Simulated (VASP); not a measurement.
# Si24BMo12 (a cell with a defect) in VASP: further runs, part 2 of 2

VASP 6.6.1. The steps go on from the part before.

## Step 3: Single point, PBE

Input file INCAR:

```
  PREC = Accurate
  ENCUT = 520
  EDIFF = 1E-6
  ISMEAR = 1
  SIGMA = 0.1
  LREAL = Auto
  LASPH = T
  NELM = 80
  ALGO = Normal
  ISIF = 2
  LWAVE = F
  LCHARG = F
  GGA = PE
  NBANDS = 158
```

Input file KPOINTS:

```
Automatic mesh
0
Gamma
  1 1 1
```

Input file POSCAR:

```
Si24BMo12
1.0
   -3.2169367600      3.2169367600      7.8733419900
    3.2169367600     -3.2169367600      7.8733419900
    4.8254051400      4.8254051400    -11.8100129900
Si Mo B
24 12 1
Direct
    0.3365379708      0.3341147028      0.0024137870
    0.1658094574      0.2106393719      0.0222963662
    0.3379680045      0.3341968704      0.3381868367
    0.1669222504      0.1630263081      0.3289199464
    0.3373397753      0.3293296706      0.6686609531
    0.1643536076      0.1711669215      0.6661606449
    0.3728463417      0.8260287040      0.0272259005
    0.1663793858      0.6685931751     -0.0005661701
    0.3313283056      0.8357712341      0.3344742987
    0.1666511094      0.6710366852      0.3347645334
    0.3338137206      0.8360349703      0.6698156748
    0.1763545991      0.6295002804      0.6419823642
    0.8301411398      0.3363103254      0.0019031563
    0.6690938224      0.1617479770     -0.0023959646
    0.8296885619      0.3307292662      0.3312914571
    0.6716228288      0.1727156013      0.3379164967
    0.8406768177      0.3333057931      0.6716440187
    0.6660608138      0.1722736745      0.6673292514
    0.8312603636      0.8380244070      0.0030783944
    0.6730312622      0.6650119874      0.0005252409
    0.8393866137      0.8355026393      0.3403251027
    0.6681867744      0.6644206139      0.3310220497
    0.7918081036      0.8366145486      0.6469857783
    0.6682673964      0.6658338702      0.6667921981
    0.0037238573      0.0006947335     -0.0010999076
   -0.0002654015      0.0026668912      0.3346224728
    0.0017327273     -0.0013102297      0.6703555258
    0.0006183804      0.5040905096      0.0012595834
    0.0004350036      0.4972035506      0.3316726686
    0.0058902968      0.5077910553      0.6714028990
    0.4946176967     -0.0034750915     -0.0021625127
    0.5051997938      0.0019721518      0.3375783904
    0.4983106920      0.0018060606      0.6679915793
    0.5033028977      0.4948812214      0.0000949143
    0.5013994682      0.5010393430      0.3346339744
    0.5075334453      0.4990853464      0.6691344885
    0.1276735323     -0.1252162696     -0.1653851805
```

Potentials or basis: VASP PAW PBE potentials, release 64 (Si, Mo_sv, B).

The run is started by

```sh
$ cat potpaw_PBE.64/Si/POTCAR potpaw_PBE.64/Mo_sv/POTCAR potpaw_PBE.64/B/POTCAR > POTCAR
$ mpirun -np 1 vasp_gam > vasp.out
```

OUTCAR:

```text
PREC = Accurate
   ENCUT = 520
   EDIFF = 1E-6
   ISMEAR = 1
   LREAL = Auto
   LASPH = T
   NELM = 80
   ISIF = 2
   GGA = PE

 ion  position               nearest neighbor table
   1  0.337  0.334  0.002-   2 2.56  34 2.61  22 2.61  35 2.62  31 2.63  28 2.64  27 2.64  14 2.65
                             8 2.65   6 2.65
   2  0.166  0.211  0.022-  37 2.00  28 2.44  35 2.47  13 2.53   1 2.56   3 2.58  25 2.67  27 2.69
                            31 2.75  23 2.95  10 2.99   7 3.06
   3  0.338  0.334  0.338-   2 2.58   4 2.59  36 2.59  24 2.61  32 2.61  29 2.62  16 2.63  25 2.63
                            35 2.64  10 2.67
   4  0.167  0.163  0.329-   3 2.59  19 2.60   9 2.61  32 2.61  29 2.62  25 2.62  26 2.65  36 2.67
                            15 2.67   5 2.69  12 2.98
   5  0.337  0.329  0.669-  12 2.53  33 2.58   6 2.58  18 2.60  34 2.61  26 2.62  30 2.63  20 2.65
                            36 2.67   4 2.69
   6  0.164  0.171  0.666-   5 2.58  17 2.58  21 2.60  26 2.61  34 2.61  33 2.62  30 2.62   1 2.65
                            11 2.66  27 2.69
   7  0.373  0.826  0.027-  37 2.01  34 2.46  32 2.46  20 2.54   8 2.55  16 2.56  31 2.67  30 2.71
                            25 2.75  21 2.98  12 3.00   2 3.06
   8  0.166  0.669  0.999-   7 2.55  17 2.60  30 2.61  25 2.62  28 2.62  32 2.65  34 2.65   9 2.65
                             1 2.65  19 2.66
   9  0.331  0.836  0.334-  10 2.60  28 2.61   4 2.61  26 2.61  33 2.63  35 2.64  32 2.64  18 2.64
[... 42 lines left out ...]
                            17 2.68   7 2.71  23 2.75  25 3.17  35 3.23  34 3.23  26 3.23
  31  0.495  0.997  0.998-  37 2.48  11 2.61  19 2.62  16 2.63  20 2.63   1 2.63  15 2.64   7 2.67
                            14 2.68  12 2.71   2 2.75  27 3.17  35 3.23  36 3.23  26 3.23
  32  0.505  0.002  0.338-   7 2.46  18 2.59   3 2.61   4 2.61  21 2.62  22 2.62  17 2.63   9 2.64
                             8 2.65  16 2.65  36 3.19  27 3.21  25 3.24  34 3.25
  33  0.498  0.002  0.668-  23 2.44   5 2.58  14 2.59  10 2.61   6 2.62  11 2.62  13 2.62   9 2.63
                            24 2.64  18 2.67  34 3.17  26 3.22  25 3.23  35 3.23
  34  0.503  0.495  0.000-   7 2.46  13 2.56  22 2.59   1 2.61  14 2.61   5 2.61   6 2.61   8 2.65
                            21 2.67  20 2.67  33 3.17  29 3.19  30 3.23  32 3.25
  35  0.501  0.501  0.335-  23 2.47   2 2.47  16 2.61  15 2.61  24 2.62   1 2.62  10 2.64   9 2.64
                            22 2.64   3 2.64  30 3.23  31 3.23  33 3.23  28 3.23
  36  0.508  0.499  0.669-  12 2.46  18 2.56   3 2.59  24 2.61  17 2.61  20 2.61  19 2.61  11 2.65
                             4 2.67   5 2.67  28 3.17  32 3.19  31 3.23  29 3.25
  37  0.128  0.875  0.835-   2 2.00  23 2.00  12 2.01   7 2.01  31 2.48  30 2.48  27 2.50  25 2.50

  Warning from LATTYP: Got some problem with cell dimensions!
  Tried to take original basis but could not verify dimensions!
  LATTYP: Found a base centered monoclinic cell.
 ALAT       =    15.7466839800
 B/A-ratio  =     0.5778277637
 C/A-ratio  =     0.5003101737
 COS(beta)  =    -0.4996900180

  Lattice vectors:

 A1 = (   3.2169367600,  -3.2169367600,  -7.8733419900)
 A2 = (  -3.2169367600,   3.2169367600,  -7.8733419900)
 A3 = (   4.8254051400,   4.8254051400,   3.9366709900)

Analysis of symmetry for initial positions (statically):
=====================================================================
 Subroutine PRICEL returns:
 Original cell was already a primitive cell.

 Routine SETGRP: Setting up the symmetry group for a
 base centered monoclinic supercell.

 Subroutine GETGRP returns: Found  1 space group operations
 (whereof  1 operations were pure point group operations)
 out of a pool of  4 trial point group operations.

The static configuration has the point symmetry C_1 .

Analysis of symmetry for dynamics (positions and initial velocities):
=====================================================================
 Subroutine PRICEL returns:
[... 144 lines left out ...]
   NGXF,Y,Z  is equivalent  to a cutoff of  25.60, 25.60, 26.33 a.u.
 SYSTEM =  unknown system
   PREC   = accura    normal or accurate (medium, high low for compatibility)
   ISTART =      0    job   : 0-new  1-cont  2-samecut
   ICHARG =      2    charge: 1-file 2-atom 10-const
   ISPIN  =      1    spin polarized calculation?
   LNONCOLLINEAR =      F non collinear calculations
   LSORBIT =      F    spin-orbit coupling
   LASPH  =      T    aspherical Exc in radial PAW
   ENCUT  =  520.0 eV  38.22 Ry    6.18 a.u.  16.91 16.91 25.36*2*pi/ulx,y,z
   NELM   =     80;   NELMIN=  2; NELMDL= -5     # of ELM steps
   EDIFF  = 0.1E-05   stopping-criterion for ELM
   LREAL  =      T    real-space projection
   EDIFFG = 0.1E-04   stopping-criterion for IOM
   NSW    =      0    number of steps for IOM
   IBRION =     -1    ionic relax: 0-MD 1-quasi-New 2-CG
   NFREE  =      0    steps in history (QN), initial steepest desc. (CG)
   ISIF   =      2    stress and relaxation
   ISYM   =      2    0-nonsym 1-usesym 2-fastsym
   POTIM  = 0.5000    time-step for ionic-motion
   TEBEG  =    0.0;   TEEND  =   0.0 temperature during run
   PSTRESS=    0.0 pullay stress
   NELECT =     267.0000    total number of electrons
   NUPDOWN=      -1.0000    fix difference up-down
   EMIN   =  10.00;   EMAX   =-10.00  energy-range for DOS
   EFERMI =   0.00;   METHOD = LEGACY
   ISMEAR =     1;   SIGMA  =   0.10  broadening in eV -4-tet -1-fermi 0-gaus
   EFERMI_NEDOS =   21; number of points for ismear=-14 and -15
   IALGO  =     38    algorithm
   IMIX   =      4    mixing-type and parameters
     AMIX     =   0.40;   BMIX     =  1.00
     AMIX_MAG =   1.60;   BMIX_MAG =  1.00
  volume/ion in A,a.u.               =      13.21        89.16
  Fermi-wavevector in a.u.,A,eV,Ry     =   1.338177  2.528787 24.364180  1.790717
  Thomas-Fermi vector in A             =   2.466668
   LORBIT       =      0    0 simple, 1 ext, 2 COOP (PROOUT), +10 PAW based schemes
   GGA     = PE    functional components
   LHFCALC =     F    Hartree Fock is set to
   AEXX    =    0.0000 exact exchange contribution
   IVDW    =     0    specifies the selected vdW correction
   LEPSILON=     F    determine dielectric tensor
   LRPA    =     F    only Hartree local field effects (RPA)
 non-spin polarized calculation
 Methfessel and Paxton  Order N= 1 SIGMA  =   0.10
  energy-cutoff  :      520.00
  volume of cell :      488.87
 maximum number of plane-waves:      6590
 NGX is ok and might be reduce to    70
   NGX = 33   NGY = 33   NGZ = 51

 number of electron     267.0000004 magnetization

 Free energy of the ion-electron system (eV)
  ---------------------------------------------------
  ext. energy  EPLUGINS =         0.00000000
  ---------------------------------------------------
  free energy    TOTEN  =      -286.39779118 eV

  energy without entropy =     -286.36958208  energy(sigma->0) =     -286.38838814

 E-fermi :  12.6418     XC(G=0): -12.4251

 val. band max:       12.6417982042   @ k =   0.0000   0.0000   0.0000
 cond. band min:      13.0233412301   @ k =   0.0000   0.0000   0.0000
 fundamental gap:      0.3815430259
 Fermi energy:        12.6417982608

 k-point     1 :       0.0000    0.0000    0.0000
  band No.  band energies     occupation
      1     -48.4642      2.00000
      2     -48.4635      2.00000
      3     -48.4503      2.00000
      4     -48.4499      2.00000
      5     -48.3215      2.00000
      6     -48.3181      2.00000
[... 137 lines left out ...]
    144      14.2399     -0.00000
    145      14.4265     -0.00000
 [bands above 145 left out]

------------------------ aborting loop because EDIFF is reached ----------------------------------------

  FORCE on cell =-STRESS in cart. coord.  units (eV):
  Direction    XX          YY          ZZ          XY          YZ          ZX
  --------------------------------------------------------------------------------------
  -------------------------------------------------------------------------------------
  Total       12.0893098     12.0801702      0.1585031     32.9825537     -3.6632866     -3.6582878
  in kB       39.6202010     39.5902479      0.5194609    108.0934671    -12.0056606    -11.9892783
  external PRESSURE =      26.5766366 kB  Pullay stress =       0.0000000 kB

 VOLUME and BASIS-vectors are now :
 -----------------------------------------------------------------------------
  energy-cutoff  :      520.00
  volume of cell :      488.87
      direct lattice vectors                 reciprocal lattice vectors
    -3.216936760  3.216936760  7.873341990     0.000000000  0.155427364  0.063505434
     3.216936760 -3.216936760  7.873341990     0.155427364  0.000000000  0.063505434
     4.825405140  4.825405140-11.810012990     0.103618243  0.103618243  0.000000000

 POSITION                                       TOTAL-FORCE (eV/Angst)
 -----------------------------------------------------------------------------------
      0.00385      0.01944      5.25177         0.001921      0.000821      0.001626
      0.25180     -0.03663      2.70059        -0.011368     -0.000280     -0.012841
      1.61976      1.64402      1.29819        -0.000199      0.005433      0.002663
      1.57464      1.59971     -1.28675        -0.000696     -0.000006     -0.006292
      3.20079      3.25233     -2.64798         0.002681      0.001216      0.001936
      3.23641      3.19258     -5.22570        -0.000552     -0.004126     -0.000162
[... 29 lines left out ...]
      3.20167      3.25602      0.02297         0.006573      0.002860      0.000639
      6.43076      1.62395     -1.96412        -0.000043      0.000741     -0.001978
 -----------------------------------------------------------------------------------
    total drift:                               -0.001863     -0.003763      0.001238

  FREE ENERGIE OF THE ION-ELECTRON SYSTEM (eV)
  ---------------------------------------------------
  free  energy   TOTEN  =      -286.3977911768 eV

  energy  without entropy=     -286.3695820753  energy(sigma->0) =     -286.38838814
```

It took 12 min on 1 thread of Intel Xeon Platinum 8488C (Sapphire Rapids), shared host; peak memory 0.97 GiB.

What came out:

* Free energy: -286.3978 eV
* Pressure: 2.7 GPa
* Largest force: 0.020 eV/Å
* Band gap on the k mesh: zero (an odd number of electrons rules out a gap without spin polarisation)

Forces in eV/Å, atoms in the order of the input:
```
Si   0.002  0.001  0.002
Si  -0.011  0.000 -0.013
Si   0.000  0.005  0.003
Si  -0.001  0.000 -0.006
Si   0.003  0.001  0.002
Si  -0.001 -0.004  0.000
Si  -0.004 -0.014  0.014
Si   0.002  0.000  0.000
Si   0.002  0.000  0.002
Si   0.002 -0.004 -0.002
Si  -0.001 -0.003 -0.001
Si   0.016  0.004 -0.012
Si   0.002 -0.003  0.004
Si  -0.006  0.001  0.001
Si  -0.001 -0.001  0.006
Si   0.001  0.003 -0.005
Si  -0.001  0.005 -0.002
Si   0.001 -0.001 -0.003
Si   0.005 -0.001  0.000
Si  -0.001 -0.002 -0.001
Si   0.001  0.001  0.006
Si  -0.002  0.002 -0.003
Si   0.000  0.009  0.012
Si   0.001 -0.001  0.001
Mo   0.002  0.005  0.003
Mo  -0.003  0.001  0.001
Mo  -0.006 -0.004 -0.004
Mo  -0.001 -0.005  0.004
Mo  -0.002 -0.003  0.002
Mo  -0.005  0.001  0.002
Mo  -0.003  0.006 -0.004
Mo   0.001  0.001  0.001
Mo   0.003  0.002 -0.003
Mo  -0.005 -0.005 -0.002
Mo   0.001 -0.004 -0.001
Mo   0.007  0.003  0.001
B    0.000  0.001 -0.002
```

Caveat: the k points lie up to 0.92 Å⁻¹ apart, too coarse for converged energies and pressures of a metal; an odd number of electrons without spin polarisation forces a metal; a magnetic or distorted state may lie lower.

The gap in the log of VASP goes by the Fermi energy; the results here count the filled bands.